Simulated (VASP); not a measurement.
# LiTlPd2 (I4/mmm) in VASP: single point with PBEsol

Aim: the single point of LiTlPd2 with PBEsol.

Everything below comes from runs of VASP 6.6.1. Logs are shortened: lines on timing, memory, paths and dates and some standing lists are left out, and cuts for length are marked.

## 1. The cell of the first run

It takes space group I4/mmm (No. 139, tetragonal). Conventional cell: a = 4.153 Å, b = 4.153 Å, c = 7.515 Å, α = 90.00°, β = 90.00°, γ = 90.00°. Li (site symmetry 4/mmm) has 8 Pd at 2.80 Å and 6 Tl at 2.94 to 3.76 Å within 3.8 Å. Tl (site symmetry 4/mmm) has 8 Pd at 2.80 Å and 6 Li at 2.94 to 3.76 Å within 3.8 Å. Pd (site symmetry -4m2) has 4 Li at 2.80 Å and 4 Tl at 2.80 Å and 6 Pd at 2.94 to 3.76 Å within 3.8 Å.

## 2. Single point, PBEsol

File INCAR:

```
PREC = Accurate
ENCUT = 750
EDIFF = 1E-6
ISMEAR = -1
SIGMA = 0.15
LREAL = False
LASPH = True
NELM = 120
ALGO = Normal
ISIF = 2
LWAVE = False
LCHARG = True
GGA = PS
LELF = True
LVHAR = True
NBANDS = 26
GGA_COMPAT = False
```

File KPOINTS:

```
Automatic mesh
0
Gamma
  5 5 5
  0.5 0.5 0.5
```

File POSCAR:

```
LiTlPd2
1.0
   -2.0763260000      2.0763260000      3.7577410000
    2.0763260000     -2.0763260000      3.7577410000
    2.0763260000      2.0763260000     -3.7577410000
Li Tl Pd
1 1 2
Direct
    0.5000000000      0.5000000000      0.0000000000
    0.0000000000      0.0000000000      0.0000000000
    0.7500000000      0.2500000000      0.5000000000
    0.2500000000      0.7500000000      0.5000000000
```

Potentials or basis: VASP PAW PBE potentials, release 64 (Li_sv, Tl_d, Pd).

Run with:

```
cat potpaw_PBE.64/Li_sv/POTCAR potpaw_PBE.64/Tl_d/POTCAR potpaw_PBE.64/Pd/POTCAR > POTCAR
mpirun -np 1 vasp_std > vasp.out
```

OUTCAR:

```text
PREC = Accurate
   ENCUT = 750
   EDIFF = 1E-6
   ISMEAR = -1
   LREAL = False
   LASPH = True
   NELM = 120
   ISIF = 2
   GGA = PS

 ion  position               nearest neighbor table
   1  0.500  0.500  0.000-   4 2.80   3 2.80   3 2.80   4 2.80   3 2.80   4 2.80   4 2.80   3 2.80
                             2 2.94   2 2.94   2 2.94   2 2.94
   2  0.000  0.000  0.000-   3 2.80   4 2.80   3 2.80   4 2.80   3 2.80   4 2.80   3 2.80   4 2.80
                             1 2.94   1 2.94   1 2.94   1 2.94
   3  0.750  0.250  0.500-   1 2.80   2 2.80   1 2.80   2 2.80   1 2.80   2 2.80   1 2.80   2 2.80
                             4 2.94   4 2.94   4 2.94   4 2.94
   4  0.250  0.750  0.500-   2 2.80   1 2.80   1 2.80   2 2.80   1 2.80   2 2.80   2 2.80   1 2.80
                             3 2.94   3 2.94   3 2.94   3 2.94

  LATTYP: Found a body centered tetragonal cell.
 ALAT       =     4.1526520000
 C/A-ratio  =     1.8098029885

  Lattice vectors:

 A1 = (  -2.0763260000,   2.0763260000,   3.7577410000)
 A2 = (   2.0763260000,  -2.0763260000,   3.7577410000)
 A3 = (   2.0763260000,   2.0763260000,  -3.7577410000)

Analysis of symmetry for initial positions (statically):
=====================================================================
 Subroutine PRICEL returns:
 Original cell was already a primitive cell.

 Routine SETGRP: Setting up the symmetry group for a
 body centered tetragonal supercell.

 Subroutine GETGRP returns: Found 16 space group operations
 (whereof 16 operations were pure point group operations)
 out of a pool of 16 trial point group operations.

The static configuration has the point symmetry D_4h.

Analysis of symmetry for dynamics (positions and initial velocities):
=====================================================================
 Subroutine PRICEL returns:
 Original cell was already a primitive cell.

 Routine SETGRP: Setting up the symmetry group for a
 body centered tetragonal supercell.

 Subroutine GETGRP returns: Found 16 space group operations
 (whereof 16 operations were pure point group operations)
 out of a pool of 16 trial point group operations.

The dynamic configuration has the point symmetry D_4h.

 Subroutine INISYM returns: Found 16 space group operations
 (whereof 16 operations are pure point group operations),
 and found     1 'primitive' translations

----------------------------------------------------------------------------------------

                                     Primitive cell

  volume of cell :      64.8004

  direct lattice vectors                    reciprocal lattice vectors
    -2.076326000  2.076326000  3.757741000     0.000000000  0.240809969  0.133058665
     2.076326000 -2.076326000  3.757741000     0.240809969  0.000000000  0.133058665
     2.076326000  2.076326000 -3.757741000     0.240809969  0.240809969  0.000000000

  length of vectors
     4.768949228  4.768949228  4.768949228     0.275125516  0.275125516  0.340556724

  position of ions in fractional coordinates (direct lattice)
     0.500000000  0.500000000  0.000000000
     0.000000000  0.000000000  0.000000000
     0.750000000  0.250000000  0.500000000
     0.250000000  0.750000000  0.500000000

  ion indices of the primitive-cell ions
   primitive index   ion index
                 1           1
                 2           2
                 3           3
                 4           4

----------------------------------------------------------------------------------------

 KPOINTS: Automatic mesh

Automatic generation of k-mesh.
 Grid dimensions read from file:
 generate k-points for:    5    5    5

 Generating k-lattice:

  Cartesian coordinates                     Fractional coordinates (reciprocal lattice)
     0.000000000  0.048161994  0.026611733     0.200000000  0.000000000  0.000000000
     0.048161994  0.000000000  0.026611733     0.000000000  0.200000000  0.000000000
     0.048161994  0.048161994  0.000000000     0.000000000  0.000000000  0.200000000

  Length of vectors
     0.055025103  0.055025103  0.068111345

  Shift w.r.t. Gamma in fractional coordinates (k-lattice)
     0.500000000  0.500000000  0.500000000

 Subroutine IBZKPT returns following result:
 ===========================================

 Found     18 irreducible k-points:

 Following reciprocal coordinates:
            Coordinates               Weight
  0.100000  0.100000  0.100000      8.000000
  0.300000  0.100000  0.100000     16.000000
 -0.100000  0.100000  0.100000      4.000000
  0.300000  0.300000  0.100000      8.000000
  0.500000  0.300000  0.100000      8.000000
 -0.300000  0.300000  0.100000      8.000000
[... 10 lines left out ...]
 -0.300000 -0.300000  0.300000      2.000000
  0.500000  0.500000  0.500000      1.000000
   k-points           NKPTS =     18   k-points in BZ     NKDIM =     18   number of bands    NBANDS=     26
   number of dos      NEDOS =    301   number of ions     NIONS =      4
   total plane-waves  NPLWV = 110592
   dimension x,y,z NGX =    48 NGY =   48 NGZ =   48
   dimension x,y,z NGXF=    96 NGYF=   96 NGZF=   96
   ions per type =               1   1   2
   NGX,Y,Z   is equivalent  to a cutoff of  16.73, 16.73, 16.73 a.u.
   NGXF,Y,Z  is equivalent  to a cutoff of  33.47, 33.47, 33.47 a.u.
 SYSTEM =  unknown system
   PREC   = accura    normal or accurate (medium, high low for compatibility)
   ISTART =      0    job   : 0-new  1-cont  2-samecut
   ICHARG =      2    charge: 1-file 2-atom 10-const
   ISPIN  =      1    spin polarized calculation?
   LNONCOLLINEAR =      F non collinear calculations
   LSORBIT =      F    spin-orbit coupling
   LASPH  =      T    aspherical Exc in radial PAW
   ENCUT  =  750.0 eV  55.12 Ry    7.42 a.u.  10.65 10.65 10.65*2*pi/ulx,y,z
   NELM   =    120;   NELMIN=  2; NELMDL= -5     # of ELM steps
   EDIFF  = 0.1E-05   stopping-criterion for ELM
   LREAL  =      F    real-space projection
[... 7 lines left out ...]
   TEBEG  =    0.0;   TEEND  =   0.0 temperature during run
   PSTRESS=    0.0 pullay stress
   NELECT =      36.0000    total number of electrons
   NUPDOWN=      -1.0000    fix difference up-down
   EMIN   =  10.00;   EMAX   =-10.00  energy-range for DOS
   EFERMI =   0.00;   METHOD = LEGACY
   ISMEAR =    -1;   SIGMA  =   0.15  broadening in eV -4-tet -1-fermi 0-gaus
   EFERMI_NEDOS =   21; number of points for ismear=-14 and -15
   IALGO  =     38    algorithm
   IMIX   =      4    mixing-type and parameters
     AMIX     =   0.40;   BMIX     =  1.00
     AMIX_MAG =   1.60;   BMIX_MAG =  1.00
  volume/ion in A,a.u.               =      16.20       109.32
  Fermi-wavevector in a.u.,A,eV,Ry     =   1.345808  2.543208 24.642852  1.811198
  Thomas-Fermi vector in A             =   2.473691
   LORBIT       =      0    0 simple, 1 ext, 2 COOP (PROOUT), +10 PAW based schemes
   GGA     = PS    functional components
   LHFCALC =     F    Hartree Fock is set to
   AEXX    =    0.0000 exact exchange contribution
   IVDW    =     0    specifies the selected vdW correction
   LEPSILON=     F    determine dielectric tensor
   LRPA    =     F    only Hartree local field effects (RPA)
 non-spin polarized calculation
  energy-cutoff  :      750.00
  volume of cell :       64.80
 maximum number of plane-waves:      3040
 NGX is ok and might be reduce to    48
   NGX = 21   NGY = 21   NGZ = 21

 number of electron      36.0000000 magnetization

 Free energy of the ion-electron system (eV)
  ---------------------------------------------------
  ext. energy  EPLUGINS =         0.00000000
  ---------------------------------------------------
  free energy    TOTEN  =       -18.15791358 eV

  energy without entropy =      -18.06153781  energy(sigma->0) =      -18.10972569

 E-fermi :   7.7898     XC(G=0): -11.7618

 val. band max:        7.7690915345   @ k =  -0.3000   0.5000   0.1000
 cond. band min:       8.0785280068   @ k =  -0.3000   0.3000   0.1000
 fundamental gap:      0.3094364723
 Fermi energy:         7.7897707259

 k-point     1 :       0.1000    0.1000    0.1000
  band No.  band energies     occupation
      1     -37.0402      2.00000
      2      -3.6094      2.00000
      3      -3.5735      2.00000
      4      -3.5719      2.00000
      5      -3.5231      2.00000
      6      -3.4819      2.00000
[... 18 lines left out ...]
     25      17.1849      0.00000
     26      18.0960      0.00000

 k-point     2 :       0.3000    0.1000    0.1000
  band No.  band energies     occupation
      1     -37.0400      2.00000
      2      -3.6283      2.00000
      3      -3.5967      2.00000
      4      -3.5490      2.00000
      5      -3.5419      2.00000
      6      -3.4283      2.00000
[... 18 lines left out ...]
     25      17.8256      0.00000
     26      18.7085      0.00000

 k-point     3 :      -0.1000    0.1000    0.1000
  band No.  band energies     occupation
      1     -37.0403      2.00000
      2      -3.6070      2.00000
      3      -3.5810      2.00000
      4      -3.5746      2.00000
      5      -3.5092      2.00000
      6      -3.5011      2.00000
[... 18 lines left out ...]
     25      16.0102      0.00000
     26      16.0996      0.00000

 k-point     4 :       0.3000    0.3000    0.1000
  band No.  band energies     occupation
      1     -37.0399      2.00000
      2      -3.6347      2.00000
      3      -3.5993      2.00000
      4      -3.5683      2.00000
      5      -3.4836      2.00000
      6      -3.4031      2.00000
[... 18 lines left out ...]
     25      20.0130      0.00000
     26      20.6320      0.00000
[... 322 lines left out ...]
      1     -37.0401      2.00000
      2      -3.6857      2.00000
      3      -3.6147      2.00000
      4      -3.6058      2.00000
      5      -3.5078      2.00000
      6      -3.4754      2.00000
[... 18 lines left out ...]
     25      18.2816      0.00000
     26      18.3796      0.00000

 k-point    17 :      -0.3000   -0.3000    0.3000
  band No.  band energies     occupation
      1     -37.0402      2.00000
      2      -3.6939      2.00000
      3      -3.5984      2.00000
      4      -3.5984      2.00000
      5      -3.5360      2.00000
      6      -3.4628      2.00000
[... 18 lines left out ...]
     25      17.3579      0.00000
     26      18.3779      0.00000

 k-point    18 :       0.5000    0.5000    0.5000
  band No.  band energies     occupation
      1     -37.0401      2.00000
      2      -3.7301      2.00000
      3      -3.6127      2.00000
      4      -3.6127      2.00000
      5      -3.5380      2.00000
      6      -3.4470      2.00000
[... 18 lines left out ...]
     25      18.8415      0.00000
     26      20.2019      0.00000

------------------------ aborting loop because EDIFF is reached ----------------------------------------

  FORCE on cell =-STRESS in cart. coord.  units (eV):
  Direction    XX          YY          ZZ          XY          YZ          ZX
  --------------------------------------------------------------------------------------
  -------------------------------------------------------------------------------------
  Total       -1.1104038     -1.1104038     -1.1541387      0.0000000      0.0000000      0.0000000
  in kB      -27.4545046    -27.4545046    -28.5358412      0.0000000      0.0000000      0.0000000
  external PRESSURE =     -27.8149501 kB  Pullay stress =       0.0000000 kB

 VOLUME and BASIS-vectors are now :
 -----------------------------------------------------------------------------
  energy-cutoff  :      750.00
  volume of cell :       64.80
      direct lattice vectors                 reciprocal lattice vectors
    -2.076326000  2.076326000  3.757741000     0.000000000  0.240809969  0.133058665
     2.076326000 -2.076326000  3.757741000     0.240809969  0.000000000  0.133058665
     2.076326000  2.076326000 -3.757741000     0.240809969  0.240809969  0.000000000

 POSITION                                       TOTAL-FORCE (eV/Angst)
 -----------------------------------------------------------------------------------
      0.00000      0.00000      3.75774         0.000000     -0.000000     -0.000000
      0.00000      0.00000      0.00000         0.000000     -0.000000     -0.000000
      0.00000      2.07633      1.87887         0.000000     -0.000000      0.000000
      2.07633      0.00000      1.87887        -0.000000      0.000000      0.000000
 -----------------------------------------------------------------------------------
    total drift:                                0.000000     -0.000000      0.000000

  FREE ENERGIE OF THE ION-ELECTRON SYSTEM (eV)
  ---------------------------------------------------
  free  energy   TOTEN  =       -18.1579135778 eV

  energy  without entropy=      -18.0615378105  energy(sigma->0) =      -18.10972569
```

Wall time 1.9 min (1 thread of Intel Xeon 8481C, shared host); peak memory 0.35 GiB.

Results:

```
Free energy            : -18.1579 eV
Pressure               : -2.8 GPa
Band gap on the k mesh : zero (bands 18 and 19 overlap by 3.44 eV)
```

Caveat: the PAW data sets were made with another functional, which shifts forces and pressure a little; spin-orbit coupling is left out, which moves the levels of the heavy elements.

The gap in the log of VASP goes by the Fermi energy; the results here count the filled bands.